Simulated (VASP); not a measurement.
# Rh4CO in VASP: single point with PBEsol

Aim: the single point of Rh4CO with PBEsol.

All numbers are computed with VASP 6.6.1; they aren't measurements. Logs are shortened: lines on timing, memory, paths and dates and some standing lists are left out, and cuts for length are marked.

### Step 1. The cell of the first run

The cell holds a slab with vacuum, 6 atoms: a = 2.673 Å, b = 2.673 Å, c = 25.820 Å, α = 90.00°, β = 90.00°, γ = 90.00°.

### Step 2. Single point, PBEsol

Contents of INCAR:

```
PREC     = Accurate       # precision mode
ENCUT    = 520            # plane-wave cutoff, eV
EDIFF    = 1E-6           # SCF threshold, eV
ISMEAR   = 0              # smearing method
SIGMA    = 0.1            # smearing width, eV
LREAL    = False          # projectors in reciprocal space
LASPH    = True           # aspherical terms in the spheres
NELM     = 120            # most SCF steps
ALGO     = Normal         # electronic algorithm
ISIF     = 2              # what is computed and relaxed
LWAVE    = False          # write WAVECAR
LCHARG   = True           # write CHGCAR
LDIPOL   = True         
IDIPOL   = 3            
DIPOL    = 0.5 0.5 0.503
GGA      = PS             # functional
LELF     = True           # ELF
LVHAR    = True         
LVACPOTAV= True         
NBANDS   = 48             # bands
GGA_COMPAT= False        
NELMDL   = -8
```

Contents of KPOINTS:

```
regular mesh
0
Gamma
  11 11 1
```

Contents of POSCAR:

```
Rh4CO
1.0
    2.6728587967      0.0000000000      0.0000000000
    0.0000000000      2.6728587967      0.0000000000
    0.0000000000      0.0000000000     25.8199897408
Rh C O
4 1 1
Direct
    0.5000000000      0.5000000000      0.3292022996
    0.0000000000      0.0000000000      0.4024012668
    0.5000000000      0.5000000000      0.4746019843
    0.0000000000      0.0000000000      0.5505956442
    0.0000000000      0.5000000000      0.6086926945
    0.0000000000      0.5000000000      0.6536584531
```

Potentials or basis: VASP PAW PBE potentials, release 64 (Rh_sv_GW, C, O).

Run with:

```
$ cat potpaw_PBE.64/Rh_sv_GW/POTCAR potpaw_PBE.64/C/POTCAR potpaw_PBE.64/O/POTCAR > POTCAR
$ mpirun -np 1 vasp_std > vasp.out
```

OUTCAR:

```text
PREC = Accurate
   ENCUT = 520
   EDIFF = 1E-6
   ISMEAR = 0
   LREAL = False
   LASPH = True
   NELM = 120
   ISIF = 2
   GGA = PS
   NELMDL = -8

 ion  position               nearest neighbor table
   1  0.500  0.500  0.329-
   2  0.000  0.000  0.402-   3 2.65   3 2.65   3 2.65   3 2.65
   3  0.500  0.500  0.475-   2 2.65   2 2.65   2 2.65   2 2.65
   4  0.000  0.000  0.551-   5 2.01   5 2.01
   5  0.000  0.500  0.609-   6 1.16   4 2.01   4 2.01
   6  0.000  0.500  0.654-   5 1.16

  LATTYP: Found a simple tetragonal cell.
 ALAT       =     2.6728587967
 C/A-ratio  =     9.6600650108

  Lattice vectors:

 A1 = (   2.6728587967,   0.0000000000,   0.0000000000)
 A2 = (   0.0000000000,   2.6728587967,   0.0000000000)
 A3 = (   0.0000000000,   0.0000000000,  25.8199897408)

Analysis of symmetry for initial positions (statically):
=====================================================================
 Subroutine PRICEL returns:
 Original cell was already a primitive cell.

 Routine SETGRP: Setting up the symmetry group for a
 simple tetragonal supercell.

 Subroutine GETGRP returns: Found  4 space group operations
 (whereof  4 operations were pure point group operations)
 out of a pool of 16 trial point group operations.

The static configuration has the point symmetry C_2v.

Analysis of symmetry for dynamics (positions and initial velocities):
=====================================================================
 Subroutine PRICEL returns:
 Original cell was already a primitive cell.

 Routine SETGRP: Setting up the symmetry group for a
 simple tetragonal supercell.

 Subroutine GETGRP returns: Found  4 space group operations
 (whereof  4 operations were pure point group operations)
 out of a pool of 16 trial point group operations.

The dynamic configuration has the point symmetry C_2v.

 Subroutine INISYM returns: Found  4 space group operations
 (whereof  4 operations are pure point group operations),
 and found     1 'primitive' translations

----------------------------------------------------------------------------------------

                                     Primitive cell

  volume of cell :     184.4625

  direct lattice vectors                    reciprocal lattice vectors
     2.672858797  0.000000000  0.000000000     0.374131249  0.000000000  0.000000000
     0.000000000  2.672858797  0.000000000     0.000000000  0.374131249  0.000000000
     0.000000000  0.000000000 25.819989741     0.000000000  0.000000000  0.038729682

  length of vectors
     2.672858797  2.672858797 25.819989741     0.374131249  0.374131249  0.038729682

  position of ions in fractional coordinates (direct lattice)
     0.500000000  0.500000000  0.329202300
     0.000000000  0.000000000  0.402401267
     0.500000000  0.500000000  0.474601984
     0.000000000  0.000000000  0.550595644
     0.000000000  0.500000000  0.608692695
     0.000000000  0.500000000  0.653658453

  ion indices of the primitive-cell ions
   primitive index   ion index
                 1           1
                 2           2
                 3           3
                 4           4
                 5           5
                 6           6

----------------------------------------------------------------------------------------

 KPOINTS: regular mesh

Automatic generation of k-mesh.
 Grid dimensions read from file:
 generate k-points for:   11   11    1

 Generating k-lattice:

  Cartesian coordinates                     Fractional coordinates (reciprocal lattice)
     0.034011932  0.000000000  0.000000000     0.090909091  0.000000000  0.000000000
     0.000000000  0.034011932  0.000000000     0.000000000  0.090909091  0.000000000
     0.000000000  0.000000000  0.038729682     0.000000000  0.000000000  1.000000000

  Length of vectors
     0.034011932  0.034011932  0.038729682

  Shift w.r.t. Gamma in fractional coordinates (k-lattice)
     0.000000000  0.000000000  0.000000000

 Subroutine IBZKPT returns following result:
 ===========================================

 Found     36 irreducible k-points:

 Following reciprocal coordinates:
            Coordinates               Weight
  0.000000  0.000000  0.000000      1.000000
  0.090909  0.000000  0.000000      2.000000
  0.000000  0.090909  0.000000      2.000000
  0.181818  0.000000  0.000000      2.000000
  0.000000  0.181818  0.000000      2.000000
  0.272727  0.000000  0.000000      2.000000
[... 16 lines left out ...]
 -0.181818  0.272727  0.000000      4.000000
  0.363636  0.181818  0.000000      4.000000
 [... further k-points ...]
   k-points           NKPTS =     36   k-points in BZ     NKDIM =     36   number of bands    NBANDS=     48
   number of dos      NEDOS =    301   number of ions     NIONS =      6
   total plane-waves  NPLWV =  76800
   dimension x,y,z NGX =    20 NGY =   20 NGZ =  192
   dimension x,y,z NGXF=    40 NGYF=   40 NGZF=  384
   ions per type =               4   1   1
   NGX,Y,Z   is equivalent  to a cutoff of  12.44, 12.44, 12.36 a.u.
   NGXF,Y,Z  is equivalent  to a cutoff of  24.88, 24.88, 24.72 a.u.
 SYSTEM =  unknown system
   PREC   = accura    normal or accurate (medium, high low for compatibility)
   ISTART =      0    job   : 0-new  1-cont  2-samecut
   ICHARG =      2    charge: 1-file 2-atom 10-const
   ISPIN  =      1    spin polarized calculation?
   LNONCOLLINEAR =      F non collinear calculations
   LSORBIT =      F    spin-orbit coupling
   LASPH  =      T    aspherical Exc in radial PAW
   ENCUT  =  520.0 eV  38.22 Ry    6.18 a.u.   4.97  4.97 48.01*2*pi/ulx,y,z
   NELM   =    120;   NELMIN=  2; NELMDL= -8     # of ELM steps
   EDIFF  = 0.1E-05   stopping-criterion for ELM
   LREAL  =      F    real-space projection
   EDIFFG = 0.1E-04   stopping-criterion for IOM
   NSW    =      0    number of steps for IOM
   IBRION =     -1    ionic relax: 0-MD 1-quasi-New 2-CG
   NFREE  =      0    steps in history (QN), initial steepest desc. (CG)
   ISIF   =      2    stress and relaxation
   ISYM   =      2    0-nonsym 1-usesym 2-fastsym
   POTIM  = 0.5000    time-step for ionic-motion
   TEBEG  =    0.0;   TEEND  =   0.0 temperature during run
   PSTRESS=    0.0 pullay stress
   NELECT =      78.0000    total number of electrons
   NUPDOWN=      -1.0000    fix difference up-down
   EMIN   =  10.00;   EMAX   =-10.00  energy-range for DOS
   EFERMI =   0.00;   METHOD = LEGACY
   ISMEAR =     0;   SIGMA  =   0.10  broadening in eV -4-tet -1-fermi 0-gaus
   EFERMI_NEDOS =   21; number of points for ismear=-14 and -15
   IALGO  =     38    algorithm
   IMIX   =      4    mixing-type and parameters
     AMIX     =   0.40;   BMIX     =  1.00
     AMIX_MAG =   1.60;   BMIX_MAG =  1.00
  volume/ion in A,a.u.               =      30.74       207.47
  Fermi-wavevector in a.u.,A,eV,Ry     =   1.228769  2.322037 20.543081  1.509874
  Thomas-Fermi vector in A             =   2.363682
   LORBIT       =      0    0 simple, 1 ext, 2 COOP (PROOUT), +10 PAW based schemes
   GGA     = PS    functional components
   LHFCALC =     F    Hartree Fock is set to
   AEXX    =    0.0000 exact exchange contribution
   IVDW    =     0    specifies the selected vdW correction
   LEPSILON=     F    determine dielectric tensor
   LRPA    =     F    only Hartree local field effects (RPA)
 non-spin polarized calculation
 Gauss-broadening in eV      SIGMA  =   0.10
  energy-cutoff  :      520.00
  volume of cell :      184.46
 maximum number of plane-waves:      5001
   NGX =  9   NGY =  9   NGZ = 97

 dipolmoment           0.000000      0.000000     -0.002214 electrons x Angstroem

 number of electron      77.9999969 magnetization

 dipolmoment           0.000000      0.000000      0.084632 electrons x Angstroem

 Free energy of the ion-electron system (eV)
  ---------------------------------------------------
  ext. energy  EPLUGINS =         0.00000000
  ---------------------------------------------------
  free energy    TOTEN  =       -43.84256464 eV

  energy without entropy =      -43.81801518  energy(sigma->0) =      -43.83028991

 E-fermi :  -0.3241     XC(G=0):  -5.8876

 val. band max:       -0.3262627623   @ k =   0.3636   0.3636   0.0000
 cond. band min:      -0.3185871001   @ k =   0.0909   0.0000   0.0000
 fundamental gap:      0.0076756622
 Fermi energy:        -0.3241446497

 k-point     1 :       0.0000    0.0000    0.0000
  band No.  band energies     occupation
      1     -79.1925      2.00000
      2     -79.0438      2.00000
      3     -78.9166      2.00000
      4     -78.4489      2.00000
      5     -47.2648      2.00000
      6     -47.0093      2.00000
[... 40 lines left out ...]
     47       4.9460      0.00000
     48       5.6712      0.00000

 k-point     2 :       0.0909    0.0000    0.0000
  band No.  band energies     occupation
      1     -79.1880      2.00000
      2     -79.0410      2.00000
      3     -78.9140      2.00000
      4     -78.4458      2.00000
      5     -47.2556      2.00000
      6     -47.0299      2.00000
[... 40 lines left out ...]
     47       5.0911      0.00000
     48       5.7135      0.00000

 k-point     3 :       0.0000    0.0909    0.0000
  band No.  band energies     occupation
      1     -79.1880      2.00000
      2     -79.0410      2.00000
      3     -78.9138      2.00000
      4     -78.4458      2.00000
      5     -47.2557      2.00000
      6     -47.0279      2.00000
[... 40 lines left out ...]
     47       5.0906      0.00000
     48       5.2938      0.00000

 k-point     4 :       0.1818    0.0000    0.0000
  band No.  band energies     occupation
      1     -79.1760      2.00000
      2     -79.0333      2.00000
      3     -78.9071      2.00000
      4     -78.4375      2.00000
      5     -47.2341      2.00000
      6     -47.1015      2.00000
[... 958 lines left out ...]
     47       5.9824      0.00000
     48       7.3618      0.00000

 k-point    23 :      -0.1818    0.2727    0.0000
  band No.  band energies     occupation
      1     -79.1459      2.00000
      2     -79.0123      2.00000
      3     -78.8859      2.00000
      4     -78.4150      2.00000
      5     -47.2055      2.00000
      6     -47.1606      2.00000
[... 40 lines left out ...]
     47       6.0436      0.00000
     48       7.3754      0.00000

 k-point    24 :       0.3636    0.1818    0.0000
  band No.  band energies     occupation
      1     -79.1322      2.00000
      2     -79.0030      2.00000
      3     -78.8777      2.00000
      4     -78.4049      2.00000
      5     -47.2769      2.00000
      6     -47.2303      2.00000
[... 40 lines left out ...]
     47       6.8012      0.00000
     48       7.2559      0.00000

 [... further k-points ...]

------------------------ aborting loop because EDIFF is reached ----------------------------------------

  FORCE on cell =-STRESS in cart. coord.  units (eV):
  Direction    XX          YY          ZZ          XY          YZ          ZX
  --------------------------------------------------------------------------------------
  -------------------------------------------------------------------------------------
  Total       -0.6910555     -2.5005487     -1.1411153      0.0000000      0.0000000      0.0000000
  in kB       -6.0022686    -21.7188991     -9.9113319      0.0000000      0.0000000      0.0000000
  external PRESSURE =     -12.5441665 kB  Pullay stress =       0.0000000 kB

 VOLUME and BASIS-vectors are now :
 -----------------------------------------------------------------------------
  energy-cutoff  :      520.00
  volume of cell :      184.46
      direct lattice vectors                 reciprocal lattice vectors
     2.672858797  0.000000000  0.000000000     0.374131249  0.000000000  0.000000000
     0.000000000  2.672858797  0.000000000     0.000000000  0.374131249  0.000000000
     0.000000000  0.000000000 25.819989741     0.000000000  0.000000000  0.038729682

 POSITION                                       TOTAL-FORCE (eV/Angst)
 -----------------------------------------------------------------------------------
      1.33643      1.33643      8.50000         0.000000      0.000000      0.576080
      0.00000      0.00000     10.39000         0.000000      0.000000     -0.574288
      1.33643      1.33643     12.25422         0.000000      0.000000     -0.005878
      0.00000      0.00000     14.21637         0.000000      0.000000      0.003629
      0.00000      1.33643     15.71644         0.000000      0.000000     -0.850268
      0.00000      1.33643     16.87745         0.000000      0.000000      0.850725
 -----------------------------------------------------------------------------------
    total drift:                               -0.000000      0.000000      0.000921

  FREE ENERGIE OF THE ION-ELECTRON SYSTEM (eV)
  ---------------------------------------------------
  free  energy   TOTEN  =       -43.8425646402 eV

  energy  without entropy=      -43.8180151831  energy(sigma->0) =      -43.83028991

 vacuum level on the upper side and lower side of the slab         6.964         4.821
```

Wall time 18 min (1 thread of Intel Xeon 6975P-C (Granite Rapids), shared host); peak memory 0.44 GiB.

Results:

- Free energy: -43.8426 eV
- Largest force: 0.851 eV/Å
- Band gap on the k mesh: zero (bands 39 and 40 overlap by 1.58 eV)

Forces on the atoms (eV/Å):
```
Rh   0.000  0.000  0.576
Rh   0.000  0.000 -0.574
Rh   0.000  0.000 -0.006
Rh   0.000  0.000  0.004
C    0.000  0.000 -0.850
O    0.000  0.000  0.851
```

Caveat: the PAW data sets were made with another functional, which shifts forces and pressure a little.
